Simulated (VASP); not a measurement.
**Lattice of YCo2Ge2 across functionals and dispersion corrections**

Which functional gives the lattice of YCo2Ge2 as experiment finds it, and is a dearer one worth its cost? The levels: LDA, PBEsol, r2SCAN, r2SCAN + rVV10, r2SCAN + D4 and BLYP + D3(BJ). The start is a computed cell from the Materials Project.

Method: LDA, spin-polarised from a ferromagnetic start; plane waves and PAW (Y_sv, Co, Ge_d), in the first sound run; inputs show where later runs differ, in VASP 6.6.1.

Experimental background.

“Thermodynamic and transport properties of single crystalline RCo2Ge2 (R = Y, La-Nd, Sm-Tm)” (2013, arxiv:1311.3321) reports for YCo2Ge2, ThCr2Si2-type tetragonal, by powder x-ray diffraction (ground flux-grown single crystals, 300 K): lattice constant a 3.97 ± 0.008 Å; lattice constant c 10.06 ± 0.02 Å.

**1. The starting structure**

It takes space group I4/mmm (No. 139, tetragonal). The conventional cell has a = 3.931 Å, b = 3.931 Å, c = 10.051 Å, α = 90.00°, β = 90.00°, γ = 90.00°. Y has 8 Ge at 3.07 Å and 8 Co at 3.19 Å nearest. Co has 4 Ge at 2.31 Å and 4 Co at 2.78 Å and 4 Y at 3.19 Å nearest. Nearest to Ge lie 4 Co at 2.31 Å and 1 Ge at 2.59 Å and 4 Y at 3.07 Å. Farther neighbours are not listed.

**2. Magnetic order: ferromagnetic**

The properties of a magnet depend on its order, so a few collinear patterns are compared first on the cell as listed, beginning with all moments parallel. LDA, the lowest rung, knows the local density alone.

The input, INCAR:

```
SYSTEM = YCo2Ge2
PREC = Accurate
ENCUT = 410
EDIFF = 1E-06
NELM = 100
ISMEAR = -1
SIGMA = 0.05
LREAL = .FALSE.
ALGO = Normal
GGA = CA
NBANDS = 40
ISPIN = 2
MAGMOM = 0 2 2 0 0
LASPH = .TRUE.
LMAXMIX = 4
LORBIT = 11
LWAVE = .FALSE.
LCHARG = .FALSE.
KPAR = 8
ISIF = 2
```

The input, POSCAR:

```
YCo2Ge2
1.0
    0.0000000000     -3.9307702158      0.0000000000
   -3.9307702158      0.0000000000      0.0000000000
    1.9653851079     -1.9653851079     -5.0255028353
Y Co Ge
1 2 2
Direct
    0.0000000000      0.0000000000      0.0000000000
    0.7500000000      0.7500000000      0.5000000000
    0.2500000000      0.2500000000      0.5000000000
    0.6288805400      0.3711194600      0.7422389200
    0.3711194600      0.6288805400      0.2577610800
```

The input, KPOINTS:

```
Automatic mesh
0
Gamma
6 6 6
0 0 0
```

PAW data sets: Y_sv, Co and Ge_d (PBE family, release 64).

Command:

```bash
> mpirun -np 8 vasp_std
```

Log:

```text
[banner, memory and clock lines left out]
running    8 mpi-ranks, on    1 nodes
 distrk:  each k-point on    1 cores,    8 groups
 distr:  one band on    1 cores,    1 groups

 POSCAR found type information on POSCAR Y CoGe
 POSCAR found :  3 types and       5 ions
|                                                                             |
|           W    W    AA    RRRRR   N    N  II  N    N   GGGG   !!!           |
|           W    W   A  A   R    R  NN   N  II  NN   N  G    G  !!!           |
|           W    W  A    A  R    R  N N  N  II  N N  N  G       !!!           |
|           W WW W  AAAAAA  RRRRR   N  N N  II  N  N N  G  GGG   !            |
|           WW  WW  A    A  R   R   N   NN  II  N   NN  G    G                |
|           W    W  A    A  R    R  N    N  II  N    N   GGGG   !!!           |
|                                                                             |
|     For optimal performance we recommend to set                             |
|       NCORE = 2 up to number-of-cores-per-socket                            |
|     NCORE specifies how many cores store one orbital (NPAR=cpu/NCORE).      |
|     This setting can greatly improve the performance of VASP for DFT.       |
|     The default, NCORE=1 might be grossly inefficient on modern             |
|     multi-core architectures or massively parallel machines. Do your        |
|     Unfortunately you need to use the default for GW and RPA                |
|     calculations (for HF NCORE is supported but not extensively tested      |
|     yet).                                                                   |
|                                                                             |

|                                                                             |
|               ----> ADVICE to this user running VASP <----                  |
|                                                                             |
|     You enforced a specific xc type in the INCAR file but a different       |
|     [... a line on the potential file left out ...]
|     I HOPE YOU KNOW WHAT YOU ARE DOING!                                     |
|                                                                             |

 LDA part: xc-table for (Slater(with rela. corr.)+CA(PZ))
 , standard interpolation
 POSCAR, INCAR and KPOINTS ok, starting setup
 FFT: planning ... GRIDC
 FFT: planning ... GRID_SOFT
 FFT: planning ... GRID
 WAVECAR not read
 entering main loop
       N       E                     dE             d eps       ncg     rms          rms(c)
DAV:   1     0.478566993045E+03    0.47857E+03   -0.22018E+04  5928   0.285E+03
DAV:   2     0.414587189049E+02   -0.43711E+03   -0.41429E+03  4800   0.690E+02
DAV:   3    -0.360241163944E+02   -0.77483E+02   -0.75809E+02  5360   0.182E+02
DAV:   4    -0.405162158390E+02   -0.44921E+01   -0.44653E+01  6552   0.492E+01
DAV:   5    -0.406461235254E+02   -0.12991E+00   -0.12986E+00  6368   0.801E+00    0.356E+01
DAV:   6    -0.485093203718E+02   -0.78632E+01   -0.56873E+01  6488   0.747E+01    0.298E+01
DAV:   7    -0.378129969665E+02    0.10696E+02   -0.47943E+01  5640   0.673E+01    0.190E+01
DAV:   8    -0.374973529357E+02    0.31564E+00   -0.32025E+00  6576   0.117E+01    0.101E+01
DAV:   9    -0.373588697687E+02    0.13848E+00   -0.46804E-01  6768   0.581E+00    0.447E+00
DAV:  10    -0.373787290785E+02   -0.19859E-01   -0.84285E-02  6504   0.246E+00    0.158E+00
DAV:  11    -0.373790247070E+02   -0.29563E-03   -0.11284E-02  6416   0.793E-01    0.560E-01
DAV:  12    -0.373786618390E+02    0.36287E-03   -0.19690E-03  6272   0.361E-01    0.291E-01
DAV:  13    -0.373784761915E+02    0.18565E-03   -0.35599E-04  6544   0.147E-01    0.106E-01
DAV:  14    -0.373784743080E+02    0.18835E-05   -0.97261E-05  6560   0.669E-02    0.449E-02
DAV:  15    -0.373784852648E+02   -0.10957E-04   -0.21478E-05  6080   0.377E-02    0.291E-02
DAV:  16    -0.373784862747E+02   -0.10099E-05   -0.76892E-06  4912   0.218E-02    0.938E-03
DAV:  17    -0.373784864183E+02   -0.14358E-06   -0.13415E-06  3464   0.699E-03
   1 F= -.37378486E+02 E0= -.37366440E+02  d E =-.240921E-01  mag=    -0.0001
```

Elapsed: 13 s, on 8 MPI ranks of Intel Xeon 6975P-C (Granite Rapids), shared host; peak memory 2.1 GiB; 96 s of CPU time.

The logs omit lines about the potential files and the build; timing stands in the text.

Parts of OUTCAR (step 2):

```text
ion  position               nearest neighbor table
   1  0.000  0.000  0.000-   4 3.07   5 3.07   5 3.07   4 3.07   4 3.07   5 3.07   5 3.07   4 3.07
                             2 3.19   2 3.19   3 3.19   2 3.19   3 3.19   3 3.19   3 3.19   2 3.19
   2  0.750  0.750  0.500-   4 2.31   5 2.31   5 2.31   4 2.31   3 2.78   3 2.78   3 2.78   3 2.78
                             1 3.19   1 3.19   1 3.19   1 3.19
   3  0.250  0.250  0.500-   4 2.31   5 2.31   5 2.31   4 2.31   2 2.78   2 2.78   2 2.78   2 2.78
                             1 3.19   1 3.19   1 3.19   1 3.19
   4  0.629  0.371  0.742-   2 2.31   3 2.31   3 2.31   2 2.31   5 2.59   1 3.07   1 3.07   1 3.07
                             1 3.07
   5  0.371  0.629  0.258-   2 2.31   3 2.31   3 2.31   2 2.31   4 2.59   1 3.07   1 3.07   1 3.07
                             1 3.07

  LATTYP: Found a body centered tetragonal cell.
 ALAT       =     3.9307702158
 C/A-ratio  =     2.5570066727

 Subroutine GETGRP returns: Found 16 space group operations
 (whereof 16 operations were pure point group operations)

The static configuration has the point symmetry D_4h.

 Found     30 irreducible k-points:

   k-points           NKPTS =     30   k-points in BZ     NKDIM =     30   number of bands    NBANDS=     40

   dimension x,y,z NGX =    28 NGY =   28 NGZ =   40
   dimension x,y,z NGXF=    56 NGYF=   56 NGZF=   80

   ENCUT  =  410.0 eV  30.13 Ry    5.49 a.u.   6.49  6.49  9.48*2*pi/ulx,y,z

   NELECT =      57.0000    total number of electrons

 k-points in reciprocal lattice and weights: Automatic mesh
   0.00000000  0.00000000  0.00000000       0.005
   0.16666667  0.00000000 -0.00000000       0.037
   0.33333333  0.00000000 -0.00000000       0.037
   0.50000000  0.00000000  0.00000000       0.019
   0.16666667  0.16666667  0.00000000       0.019
   0.33333333  0.16666667 -0.00000000       0.074
   0.50000000  0.16666667  0.00000000       0.074
  -0.33333333  0.16666667  0.00000000       0.074
  -0.16666667  0.16666667  0.00000000       0.037
[...]
-0.16666667  0.16666667  0.33333333       0.019
   0.00000000  0.00000000  0.50000000       0.005

 average (electrostatic) potential at core
       1 -32.7018       2 -80.3243       3 -80.3243       4 -70.7521       5 -70.7521

 E-fermi :   7.3789

 spin component 1
 k-point     1 :       0.0000    0.0000    0.0000
  band No.  band energies     occupation
    ...
     26       6.5792      1.00000
     27       6.5792      1.00000
     28       6.6971      1.00000
     29       6.9077      0.99992
     30       7.1776      0.98248
     31       9.8023      0.00000
     32       9.8023      0.00000
     33      10.3199      0.00000
     34      11.6026      0.00000
     35      11.8354      0.00000
    ...

 k-point     2 :       0.1667    0.0000   -0.0000
  band No.  band energies     occupation
    ...
     25       6.3338      1.00000
     26       6.3860      1.00000
     27       6.5334      1.00000
     28       6.5566      1.00000
     29       7.0058      0.99943
     30       7.5300      0.04640
     31       8.7863      0.00000
     32       9.4492      0.00000
     33      11.2466      0.00000
     34      11.7598      0.00000
    ...

 k-point     3 :       0.3333    0.0000   -0.0000
  band No.  band energies     occupation
    ...
     24       6.0016      1.00000
     25       6.0382      1.00000
     26       6.1957      1.00000
     27       6.2229      1.00000
     28       6.5042      1.00000
     29       7.5138      0.06305
     30       7.6868      0.00211
     31       8.8908      0.00000
     32      10.1383      0.00000
     33      10.3513      0.00000
    ...

 k-point     4 :       0.5000    0.0000    0.0000
  band No.  band energies     occupation
    ...
     24       5.6984      1.00000
     25       5.9155      1.00000
     26       5.9170      1.00000
     27       6.1647      1.00000
     28       6.4092      1.00000
     29       7.5246      0.05143
     30       8.6889      0.00000
     31       9.0807      0.00000
     32      10.0979      0.00000
     33      10.3230      0.00000
    ...

 k-point     5 :       0.1667    0.1667    0.0000
  band No.  band energies     occupation
    ...
     25       6.2677      1.00000
     26       6.3491      1.00000
     27       6.4528      1.00000
     28       6.4579      1.00000
     29       6.9020      0.99993
     30       7.4955      0.08848
     31       7.9137      0.00002
     32      10.6151      0.00000
     33      11.0575      0.00000
     34      11.1107      0.00000
    ...

 k-point     6 :       0.3333    0.1667   -0.0000
  band No.  band energies     occupation
    ...
     25       6.0315      1.00000
     26       6.2016      1.00000
     27       6.2546      1.00000
     28       6.4734      1.00000
     29       7.0116      0.99936
     30       7.6974      0.00171
     31       8.0098      0.00000
     32      10.7170      0.00000
     33      10.8532      0.00000
     34      11.2911      0.00000
    ...

  Total       -3.1682665     -3.1682665     -3.1340024      0.0000000     -0.0000000     -0.0000000
  in kB      -65.3728548    -65.3728548    -64.6658617      0.0000000     -0.0000000     -0.0000000
  external PRESSURE =     -65.1371904 kB  Pullay stress =       0.0000000 kB

  energy-cutoff  :      410.00
  volume of cell :       77.65
      direct lattice vectors                 reciprocal lattice vectors
     0.000000000 -3.930770216  0.000000000     0.000000000 -0.254403067  0.099492532
    -3.930770216  0.000000000  0.000000000    -0.254403067  0.000000000 -0.099492532
     1.965385108 -1.965385108 -5.025502835     0.000000000  0.000000000 -0.198985063

 POSITION                                       TOTAL-FORCE (eV/Angst)
 -----------------------------------------------------------------------------------
      0.00000      0.00000      0.00000        -0.000000      0.000000      0.000000
     -1.96539     -3.93077     -2.51275         0.000000     -0.000000      0.000000
      0.00000     -1.96539     -2.51275        -0.000000      0.000000      0.000000
     -0.00000     -3.93077     -3.73012         0.000000     -0.000000      0.118939
     -1.96539     -1.96539     -1.29538        -0.000000      0.000000     -0.118939
 -----------------------------------------------------------------------------------
    total drift:                               -0.000000     -0.000000      0.000000

  FREE ENERGIE OF THE ION-ELECTRON SYSTEM (eV)
  ---------------------------------------------------
  free  energy   TOTEN  =       -37.3784864183 eV

  energy  without entropy=      -37.3543943532  energy(sigma->0) =      -37.36644039

 total charge
# of ion       s       p       d       f       tot
--------------------------------------------------
    1        2.170   6.352   1.020   0.040   9.582
    2        0.426   0.509   7.471   0.000   8.406
    3        0.426   0.509   7.471   0.000   8.406
    4        1.119   1.363  10.100   0.000  12.582
    5        1.119   1.363  10.100   0.000  12.582
--------------------------------------------------
tot          5.261  10.097  36.161   0.040  51.559

 magnetization (x)
# of ion       s       p       d       f       tot
--------------------------------------------------
    1       -0.000  -0.000  -0.000  -0.000  -0.000
    2       -0.000   0.000  -0.000   0.000  -0.000
    3       -0.000   0.000  -0.000   0.000  -0.000
    4        0.000   0.000   0.000   0.000   0.000
    5        0.000   0.000   0.000   0.000   0.000
--------------------------------------------------
tot         -0.000  -0.000  -0.000  -0.000  -0.000

[... 6 further parts left out ...]
```

The k-mesh is coarse for a metal. The PAW data sets were made with PBE, though LDA sets exist; this is a small mismatch. At this level the cell is under a tension of 6.5 GPa, so at these settings it is away from equilibrium.

Numbers from this step:

```yaml
electronic_steps: 17
electrons: 57
bands: 40
irreducible_k_points: 30
symmetry_operations: 16
free_energy_toten: -37.38 eV
energy_at_zero_smearing: -37.37 eV
fermi_energy: 7.379 eV
pressure: -6.514 GPa
metallic: yes
```

The spin moment in the PAW sphere vanishes on all atoms.

Force by atom:

```csv
atom,x (eV/Å),y (eV/Å),z (eV/Å),size
Y1,0.000,0.000,0.000,0.000
Co2,0.000,0.000,0.000,0.000
Co3,0.000,0.000,0.000,0.000
Ge4,0.000,0.000,0.119,0.119
Ge5,0.000,0.000,-0.119,0.119
```

The moments fall under 0.1 μB, and the mesh shows no gap.

[end of part 1 of 6]

[Lines on the potential files, build, host, timing and source positions are cut from VASP's logs without a mark.]

[Logs are printed without paths, hosts, clocks, repeated set-up lines and the standing remarks that a program may print on its own settings, such as how far it seeks lower states.]

[Hosts, paths, dates, database ids (printed as entryN), source tags and the programs' standing remarks are cut or masked in the printed files.]

[A measured line is paired with the nearest computed mode of its activity, which favours agreement.]

[In band tables of VASP the shares of atoms and orbitals are scaled to a sum of 1 inside the atoms' spheres.]
